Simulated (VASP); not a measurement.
## A VASP study of Sr2CuO3 (r2SCAN + rVV10): structure first, properties next

Aim: relax Sr2CuO3 with r2SCAN + rVV10, compute its properties on that cell and hold them against experiment. The steps: relaxing cell and atoms (r2SCAN + rVV10), single point with fields (r2SCAN + rVV10), band structure (r2SCAN + rVV10), density of states (r2SCAN + rVV10) and optical spectrum (r2SCAN + rVV10). The start is a cell from a database of measured crystal structures.

Calculated with VASP 6.6.1; r2SCAN with rVV10, no spin polarisation; plane waves and PAW (Sr_sv, Cu, O).

Experimental background.

“Finite-size effects in the quasi-one-dimensional quantum magnets Sr2CuO3, Sr2Cu0.99M0.01O3 (M = Ni, Zn), and SrCuO2” (2015, arxiv:1501.02334) reports for Sr2CuO3, orthorhombic, linear Cu-O chains, by powder X-ray diffraction (ground floating-zone crystal): lattice constant a (a axis, Immm) 12.709 Å; lattice constant b (b axis (chain direction), Immm) 3.914 Å; lattice constant c (c axis, Immm) 3.499 Å.

This is a report of a sequence of runs, with most program output left out.

## 1. The structure

Before any relaxation, the start is as follows. Symmetry: Immm, No. 71, orthorhombic system. Conventional cell: a = 3.485 Å, b = 3.912 Å, c = 12.688 Å, α = 90.00°, β = 90.00°, γ = 90.00°. Sr has 7 O at 2.52 to 2.62 Å nearest. Cu has 4 O at 1.95 to 1.96 Å nearest. Nearest to O lie 1 Cu at 1.95 Å and 5 Sr at 2.52 to 2.62 Å. O has 2 Cu at 1.96 Å and 4 Sr at 2.56 Å nearest. Farther neighbours and most contacts between anions are not listed.

## 2. Relaxing cell and atoms (r2SCAN + rVV10)

Properties are meant for the cell that this level of theory prefers, so cell and atoms are relaxed first (ISIF = 3) until forces and stress are small; EDIFFG sets the threshold. r2SCAN adds the kinetic-energy density, costs more than a GGA and is run with LASPH. LUSE_VDW switches on a nonlocal correlation term for dispersion.

Input file INCAR:

```
SYSTEM = Sr2CuO3
PREC = Accurate
ENCUT = 520
EDIFF = 1E-06
NELM = 100
ISMEAR = 0
SIGMA = 0.05
LREAL = .FALSE.
ALGO = Normal
METAGGA = R2SCAN
LUSE_VDW = .TRUE.
IVDW_NL = 2
BPARAM = 11.95
CPARAM = 0.0093
LASPH = .TRUE.
NBANDS = 30
LORBIT = 11
LWAVE = .FALSE.
LCHARG = .FALSE.
KPAR = 4
IBRION = 2
NSW = 60
ISIF = 3
EDIFFG = -0.01
```

Input file POSCAR:

```
Sr2CuO3
1.0
   -1.7425000000      1.9560000000      6.3440000000
    1.7425000000     -1.9560000000      6.3440000000
    1.7425000000      1.9560000000     -6.3440000000
Sr Cu O
2 1 3
Direct
    0.1476000000      0.6476000000      0.5000000000
    0.8524000000      0.3524000000      0.5000000000
    0.5000000000      0.0000000000      0.5000000000
    0.3460000000      0.8460000000      0.5000000000
    0.6540000000      0.1540000000      0.5000000000
    0.0000000000      0.0000000000      0.0000000000
```

Input file KPOINTS:

```
Automatic mesh
0
Gamma
9 9 9
0 0 0
```

PAW data sets: Sr_sv, Cu and O (PBE family, release 64).

Command:

```console
$ mpirun -np 4 vasp_std
```

Elapsed: 49 min, on 4 MPI ranks of Intel Xeon 6975P-C (Granite Rapids), shared host; peak memory 4.9 GiB.

This run has no spin polarisation, although Cu can carry a moment. Its electron count is odd, so without a moment it is a metal by construction. The PAW data sets were made with PBE, which is usual practice but a small mismatch for other functionals. Oxides and halides of Cu are often magnetic insulators, and a metal at this level, without U or exact exchange, may be an artefact. The run keeps the 8 symmetry operations of its start, so it cannot find a distortion of lower symmetry.

Relaxation path:

```csv
step,energy less that of the first step (eV),largest force (eV/Å),pressure (GPa),volume (Å³)
1,0.0000,0.1270,-0.24,86.49
2,-0.0032,0.0375,0.15,86.22
3,-0.0033,0.0380,0.32,86.14
4,-0.0036,0.0116,-0.15,86.47
5,-0.0037,0.0066,-0.04,86.38
```

```csv
"conventional cell, symmetrised",before,after,change
a (Å),3.485,3.495,+0.3 %
b (Å),3.912,3.921,+0.2 %
c (Å),12.688,12.606,-0.6 %
volume (Å³/atom),14.41,14.40,-0.1 %
```

Final coordinates:

```xyz
6
Lattice="-1.7475 1.9607 6.3029 1.7475 -1.9607 6.3029 1.7475 1.9607 -6.3029" Properties=species:S:1:pos:R:3 pbc="T T T"
Sr    1.7475    0.0000    1.8515
Sr    0.0000    1.9607    4.4514
Cu    0.0000    1.9607    0.0000
O     1.7475    0.0000    4.3576
O     0.0000    1.9607    1.9453
O     0.0000    0.0000    0.0000
```

Numbers from this step:

* electrons: 49
* bands: 30
* irreducible k-points: 125
* symmetry operations: 8
* free energy (TOTEN): -71.5812 eV
* energy at zero smearing: -71.5794 eV
* Fermi energy: 3.754 eV
* pressure: -0.04237 GPa
* metallic: yes
* SCF cycles over all ionic steps: 53

It ends with a largest force of 0.007 eV/Å and a pressure of -0.04 GPa. The volume lies -0.1 % from that of the database's start, which holds the thermal and zero-point expansion of its experiment.

## 3. Single point with fields (r2SCAN + rVV10)

The relaxed cell gets a fresh self-consistent run, on a basis set for its own volume, to fix the density and to check the remaining stress.

INCAR: that of step 2 with these lines changed.

```diff
@@ -18,7 +18,5 @@
 LWAVE = .FALSE.
-LCHARG = .FALSE.
-KPAR = 4
-IBRION = 2
-NSW = 60
-ISIF = 3
-EDIFFG = -0.01
+LCHARG = .TRUE.
+ISIF = 2
+LELF = .TRUE.
+LVHAR = .TRUE.
```

Input file POSCAR:

```
Sr2CuO3
1.0
   -1.7475145689      1.9606738519      6.3028988651
    1.7475145689     -1.9606738519      6.3028988651
    1.7475145689      1.9606738519     -6.3028988651
Sr Cu O
2 1 3
Direct
    0.1468790849      0.6468790849      0.5000000000
    0.8531209151      0.3531209151      0.5000000000
    0.5000000000      0.0000000000      0.5000000000
    0.3456815665      0.8456815665      0.5000000000
    0.6543184335      0.1543184335      0.5000000000
    0.0000000000      0.0000000000      0.0000000000
```

KPOINTS is that of step 2.

Command:

```console
$ mpirun -np 4 vasp_std
```

It took 22 min on 4 MPI ranks; peak memory 1.9 GiB; 65 min of CPU time.

This step gave:

- SCF cycles: 24
- bands: 32
- free energy (TOTEN): -71.5811 eV
- energy at zero smearing: -71.5793 eV
- pressure: 0.01681 GPa

Valence electrons inside each PAW sphere by angular momentum. Sphere charges, by row:

```csv
atom,s (e),p (e),d (e),tot (e)
Sr1,2.01,5.897,0.24,8.147
Sr2,2.01,5.897,0.24,8.147
Cu3,0.421,0.438,9.123,9.982
O4,1.558,3.44,0,4.998
O5,1.558,3.44,0,4.998
O6,1.568,3.456,0,5.024
```

Electrostatic potential energy in the ac plane of the conventional cell at fractional y = 0.500, with atoms of Sr and Cu and O within 0.2 Å of it. With pseudopotentials it is smooth inside the atoms' cores, unlike the true potential.

Values in eV, 24 rows by 14 columns, each cell a mean:
```
-45 -40 -28 -13  -1   1   2   2   2   0  -4 -19 -34 -43
-15 -11  -5   0   2   2   2   2   2   2   1  -1  -7 -13
-26 -18  -3   2   3   3   3   2   3   3   3   1  -9 -22
-48 -48 -22   0   3   3   3   3   3   3   3  -3 -35 -50
-30 -21  -4   3   3   3   3   3   3   3   3   2 -11 -25
  0   0   1   2   2   2   2   2   2   2   2   2   1   0
-10  -9  -7  -4  -2   0   1   1   1   0  -3  -5  -8 -10
-23 -21 -16 -11  -7  -2   0   0  -1  -4  -8 -13 -18 -22
-28 -25 -19 -13  -8  -3   0   0  -1  -5 -10 -15 -22 -27
-18 -16 -13  -9  -4   0   2   2   1  -1  -6 -10 -14 -17
 -6  -5  -3  -1   1  -1  -7  -9  -5   0   0  -1  -4  -6
  1   1   2   2  -3 -32 -47 -47 -45 -19   0   2   2   1
  0   0   1   2  -1 -21 -39 -42 -35 -11   1   2   1   0
-10  -9  -6  -3   0   1   1   0   1   1  -1  -4  -7  -9
-22 -20 -16 -11  -6  -1   1   2   1  -3  -8 -13 -17 -21
-29 -25 -19 -14  -8  -3   0   0  -1  -5 -10 -16 -22 -27
-19 -17 -14 -10  -5  -2   0   0   0  -3  -7 -11 -15 -18
 -6  -5  -4  -2   0   1   1   1   1   0  -1  -3  -4  -6
 -2   0   2   3   3   3   2   2   2   3   3   3   1  -1
-43 -36 -11   2   3   3   3   3   3   3   3   0 -22 -40
-47 -44 -18   1   3   3   3   2   3   3   3  -2 -31 -47
-13  -7   0   2   3   3   2   2   3   3   3   2  -2 -10
-26 -21 -12  -3   1   2   2   2   2   1   0  -6 -16 -23
-49 -45 -33 -17  -2   1   2   2   2   0  -6 -23 -38 -47
```
Columns run along a (3.5 Å; values clipped at the 3rd and 97th percentile), rows up along c (12.6 Å), edges of the conventional cell, whose origin can differ from the input's. Atoms in or near the plane, at fractional coordinates: Sr at (0.00, 0.65), Sr at (0.00, 0.35), Cu at (0.00, 0.00), O at (0.00, 0.85), O at (0.00, 0.15), O at (0.50, 0.50).

Valence density in the ac plane of the conventional cell at fractional y = 0.500, with atoms of Sr and Cu and O within 0.2 Å of it. It is the smooth field of the valence electrons, not physical close to the nuclei.

Values in e/Å³, 24 rows by 14 columns, each cell a mean:
```
 9  7  2  1  0  0  0  0  0  0  0  1  4  8
 1  1  0  0  0  0  0  0  0  0  0  0  1  1
 3  2  1  0  0  0  0  0  0  0  0  1  1  2
 7  5  2  1  0  0  0  0  0  0  0  1  3  6
 3  2  1  0  0  0  0  0  0  0  0  1  2  3
 0  0  0  0  0  0  0  0  0  0  0  0  0  0
 1  1  0  0  0  0  0  0  0  0  0  0  1  1
 3  2  2  1  0  0  0  0  0  0  0  1  2  3
 3  3  2  1  0  0  0  0  0  0  1  2  3  3
 2  2  1  1  0  0  0  0  0  0  0  1  1  2
 0  0  0  0  0  1  1  2  1  1  0  0  0  0
 0  0  0  0  1  3  6  7  5  2  1  0  0  0
 0  0  0  0  1  2  4  5  4  2  1  0  0  0
 1  1  0  0  0  0  1  1  1  0  0  0  0  1
 3  2  2  1  0  0  0  0  0  0  0  1  2  2
 3  3  2  1  0  0  0  0  0  0  1  2  3  3
 2  2  1  1  0  0  0  0  0  0  0  1  2  2
 0  0  0  0  0  0  0  0  0  0  0  0  0  0
 1  1  0  0  0  0  0  0  0  0  0  0  0  1
 5  4  2  1  0  0  0  0  0  0  0  1  2  4
 6  5  2  1  0  0  0  0  0  0  0  1  3  5
 2  1  1  0  0  0  0  0  0  0  0  0  1  1
 2  1  1  0  0  0  0  0  0  0  0  0  1  2
13  9  3  1  0  0  0  0  0  0  0  1  6 11
```
Columns run along a (3.5 Å), rows up along c (12.6 Å), edges of the conventional cell, whose origin can differ from the input's. Atoms in or near the plane, at fractional coordinates: Sr at (0.00, 0.65), Sr at (0.00, 0.35), Cu at (0.00, 0.00), O at (0.00, 0.85), O at (0.00, 0.15), O at (0.50, 0.50).

ELF in the ac plane of the conventional cell at fractional y = 0.500, with atoms of Sr and Cu and O within 0.2 Å of it. It is the smooth field of the valence electrons, not physical close to the nuclei.

Values, 24 rows by 14 columns, each cell a mean:
```
0.02 0.04 0.12 0.20 0.20 0.18 0.12 0.09 0.14 0.19 0.21 0.18 0.08 0.03
0.28 0.26 0.24 0.21 0.18 0.12 0.07 0.06 0.09 0.15 0.19 0.22 0.25 0.27
0.69 0.72 0.69 0.58 0.41 0.18 0.06 0.04 0.09 0.27 0.48 0.63 0.71 0.71
0.50 0.68 0.82 0.78 0.60 0.28 0.07 0.04 0.12 0.41 0.68 0.81 0.79 0.61
0.72 0.76 0.77 0.69 0.52 0.23 0.07 0.03 0.10 0.34 0.59 0.73 0.78 0.75
0.35 0.33 0.29 0.24 0.16 0.08 0.03 0.02 0.04 0.10 0.19 0.26 0.31 0.34
0.54 0.52 0.44 0.30 0.12 0.03 0.02 0.02 0.02 0.06 0.18 0.36 0.48 0.53
0.69 0.75 0.82 0.77 0.50 0.11 0.02 0.02 0.04 0.23 0.63 0.80 0.80 0.73
0.54 0.66 0.79 0.79 0.54 0.13 0.03 0.03 0.04 0.25 0.67 0.81 0.75 0.61
0.77 0.77 0.70 0.48 0.22 0.16 0.26 0.30 0.22 0.13 0.30 0.58 0.75 0.78
0.41 0.33 0.21 0.24 0.43 0.67 0.76 0.79 0.75 0.60 0.34 0.19 0.25 0.36
0.04 0.08 0.29 0.60 0.80 0.81 0.68 0.57 0.74 0.83 0.75 0.49 0.17 0.05
0.08 0.08 0.20 0.49 0.75 0.82 0.76 0.71 0.78 0.81 0.67 0.38 0.14 0.08
0.61 0.53 0.34 0.21 0.27 0.50 0.65 0.70 0.61 0.42 0.23 0.25 0.43 0.57
0.72 0.76 0.78 0.63 0.31 0.10 0.13 0.15 0.11 0.15 0.44 0.70 0.77 0.74
0.53 0.66 0.80 0.81 0.59 0.14 0.03 0.02 0.04 0.29 0.70 0.82 0.75 0.60
0.74 0.77 0.78 0.67 0.39 0.09 0.02 0.02 0.03 0.16 0.51 0.73 0.78 0.76
0.36 0.33 0.26 0.17 0.07 0.03 0.02 0.02 0.02 0.04 0.09 0.20 0.29 0.34
0.53 0.52 0.48 0.39 0.27 0.12 0.04 0.03 0.06 0.18 0.32 0.43 0.50 0.53
0.65 0.75 0.81 0.75 0.58 0.27 0.07 0.04 0.11 0.39 0.65 0.79 0.80 0.71
0.54 0.70 0.81 0.75 0.57 0.26 0.07 0.04 0.11 0.38 0.65 0.79 0.79 0.64
0.63 0.61 0.56 0.45 0.32 0.16 0.06 0.04 0.08 0.21 0.37 0.49 0.58 0.63
0.14 0.15 0.17 0.18 0.17 0.14 0.08 0.07 0.10 0.15 0.17 0.18 0.16 0.14
0.01 0.02 0.10 0.20 0.22 0.19 0.13 0.10 0.15 0.21 0.22 0.18 0.06 0.01
```
Columns run along a (3.5 Å), rows up along c (12.6 Å), edges of the conventional cell, whose origin can differ from the input's. Atoms in or near the plane, at fractional coordinates: Sr at (0.00, 0.65), Sr at (0.00, 0.35), Cu at (0.00, 0.00), O at (0.00, 0.85), O at (0.00, 0.15), O at (0.50, 0.50).

In this run the pressure is 0.02 GPa, small enough to go on.

## 4. Band structure (r2SCAN + rVV10)

Levels along the symmetry lines show where the bands peak and cross; KPOINTS_OPT computes them in the converged potential.

INCAR: that of step 3 with these lines changed.

```diff
@@ -15,8 +15,6 @@
 LASPH = .TRUE.
-NBANDS = 30
+NBANDS = 40
 LORBIT = 11
 LWAVE = .FALSE.
-LCHARG = .TRUE.
-ISIF = 2
-LELF = .TRUE.
-LVHAR = .TRUE.
+LCHARG = .FALSE.
+KPAR = 4
```

POSCAR is that of step 3.

KPOINTS is that of step 3.

Input file KPOINTS_OPT:

```
Line mode
16
Line-mode
Reciprocal
  0.00000000   0.00000000   0.00000000 GAMMA
 -0.26921768   0.26921768   0.26921768 X

 -0.26921768   0.26921768   0.26921768 X
 -0.49502578   0.49502578   0.04340958 L

 -0.49502578   0.49502578   0.04340958 L
 -0.50000000   0.50000000   0.00000000 T

 -0.50000000   0.50000000   0.00000000 T
 -0.75000000   0.25000000   0.25000000 W

 -0.75000000   0.25000000   0.25000000 W
 -0.50000000   0.00000000   0.50000000 R

 -0.50000000   0.00000000   0.50000000 R
 -0.73078232  -0.26921768   0.73078232 X1

 -0.73078232  -0.26921768   0.73078232 X1
 -0.50000000  -0.50000000   0.50000000 Z

 -0.50000000  -0.50000000   0.50000000 Z
  0.00000000   0.00000000   0.00000000 GAMMA

  0.00000000   0.00000000   0.00000000 GAMMA
 -0.27419190   0.27419190  -0.27419190 Y

 -0.27419190   0.27419190  -0.27419190 Y
 -0.50000000   0.00000000   0.00000000 S

 -0.50000000   0.00000000   0.00000000 S
 -0.75000000   0.25000000   0.25000000 W

 -0.50497422   0.50497422  -0.04340958 L1
 -0.27419190   0.27419190  -0.27419190 Y

 -0.72580810  -0.27419190   0.27419190 Y1
 -0.50000000  -0.50000000   0.50000000 Z
```

Command:

```console
$ mpirun -np 4 vasp_std
```

The job ended after 30 min (4 MPI ranks; peak memory 4.8 GiB; 1.7 h of CPU time).

Numbers from this step:

```yaml
scf_cycles: 17
bands: 40
fermi_energy: 3.755 eV
pressure: -0.08995 GPa
```

Electronic bands along the path, in eV, zero at the Fermi level; # counts the bands kept:

```csv
point,#10,#11,#12,#13,#14,#15,#16,#17
Γ,-2.06,-1.86,-1.73,-1.49,-1.41,1.95,3.45,4.27
0.47 of the way,-2.21,-2.10,-1.96,-1.92,-1.29,2.87,4.59,5.67
X,-2.51,-2.16,-2.15,-2.08,-1.07,3.66,5.58,5.96
0.53 of the way,-2.27,-2.24,-1.94,-1.73,0.12,2.43,5.25,5.29
L,-2.20,-1.71,-1.63,-1.51,0.91,1.45,4.74,5.32
0.53 of the way,-2.20,-1.69,-1.62,-1.50,0.93,1.37,4.72,5.32
T,-2.20,-1.68,-1.62,-1.50,0.94,1.35,4.71,5.32
0.47 of the way,-2.11,-1.67,-1.66,-1.51,0.93,1.38,4.48,5.63
W,-1.99,-1.74,-1.65,-1.51,0.92,1.42,4.29,5.92
0.47 of the way,-2.33,-2.02,-1.99,-1.69,0.25,2.27,4.84,5.57
R,-2.51,-2.18,-2.09,-2.05,-1.09,3.66,5.71,5.85
0.53 of the way,-2.51,-2.17,-2.10,-2.09,-1.08,3.66,5.64,5.92
X1,-2.51,-2.16,-2.15,-2.08,-1.07,3.66,5.58,5.96
0.53 of the way,-2.58,-2.33,-1.77,-1.77,-1.26,3.27,4.78,5.27
Z,-2.23,-2.13,-1.51,-1.40,-1.36,2.55,4.24,4.33
0.47 of the way,-2.17,-2.04,-1.57,-1.40,-1.39,2.43,3.38,4.83
Γ,-2.06,-1.86,-1.73,-1.49,-1.41,1.95,3.45,4.27
0.53 of the way,-2.08,-1.83,-1.78,-1.69,0.22,3.23,4.56,5.30
Y,-2.18,-1.74,-1.60,-1.55,0.82,4.70,4.95,5.65
0.53 of the way,-2.20,-1.76,-1.58,-1.52,0.83,4.72,5.07,5.61
S,-2.21,-1.77,-1.58,-1.51,0.85,4.72,5.09,5.58
0.53 of the way,-2.00,-1.76,-1.65,-1.59,0.88,2.82,4.89,5.64
W,-1.99,-1.74,-1.65,-1.51,0.92,1.42,4.29,5.92
jump to L1,-2.20,-1.71,-1.63,-1.51,0.91,1.45,4.74,5.32
0.47 of the way,-2.13,-1.71,-1.63,-1.59,0.87,3.01,5.10,5.43
Y,-2.18,-1.74,-1.60,-1.55,0.82,4.70,4.95,5.65
```

Of the projections kept (Sr, Cu, O), the largest for each band there; the rest of the weight can lie on other orbitals:

```csv
point,#10,#11,#12,#13,#14,#15,#16,#17
Γ,O 0.99,O 0.97,O 0.59,O 0.60,Cu 0.83,Cu 0.51,Sr 0.86,Sr 0.87
X,O 0.89,Cu 0.49,O 0.66,Cu 0.60,Cu 0.75,O 0.49,Sr 0.71,Sr 0.63
L,O 0.72,Cu 0.65,O 0.58,Cu 0.55,Cu 0.54,Sr 0.44,Sr 0.73,Sr 0.66
T,O 0.72,Cu 0.66,O 0.60,Cu 0.57,Cu 0.54,Sr 0.46,Sr 0.73,Sr 0.66
W,O 0.91,O 0.54,Cu 0.62,Cu 0.61,Cu 0.54,Sr 0.42,Sr 0.79,Sr 0.57
R,O 0.91,Cu 0.73,Cu 0.60,O 0.92,Cu 0.76,O 0.50,Sr 0.68,Sr 0.67
```

There is no gap at this level.

Of the bands kept, 1 crosses the Fermi level on this path.

## 5. Density of states (r2SCAN + rVV10)

A density of states needs more k-points than a total energy; ISMEAR = -5 takes tetrahedra, and LORBIT projects the states on the PAW spheres. The mesh is finer than in the run before.

INCAR: that of step 4 with these lines changed.

```diff
@@ -5,3 +5,3 @@
 NELM = 100
-ISMEAR = 0
+ISMEAR = -5
 SIGMA = 0.05
@@ -20 +20,2 @@
 KPAR = 4
+NEDOS = 2001
```

POSCAR is that of step 4.

Input file KPOINTS:

```
Automatic mesh
0
Gamma
13 13 13
0 0 0
```

Command:

```console
$ mpirun -np 4 vasp_std
```

It took 44 min on 4 MPI ranks; peak memory 6.8 GiB; 2.6 h of CPU time.

(Part 1 of 2 ends here.)

[Lines on the potential files, build, host, timing and source positions are cut from VASP's logs without a mark.]

[Logs are printed without paths, hosts, clocks, repeated set-up lines and the standing remarks that a program may print on its own settings, such as how far it seeks lower states.]

[Hosts, paths, dates, database ids (printed as entryN), source tags and the programs' standing remarks are cut or masked in the printed files.]

[A measured line is paired with the nearest computed mode of its activity, which favours agreement.]

[In band tables of VASP the shares of atoms and orbitals are scaled to a sum of 1 inside the atoms' spheres.]
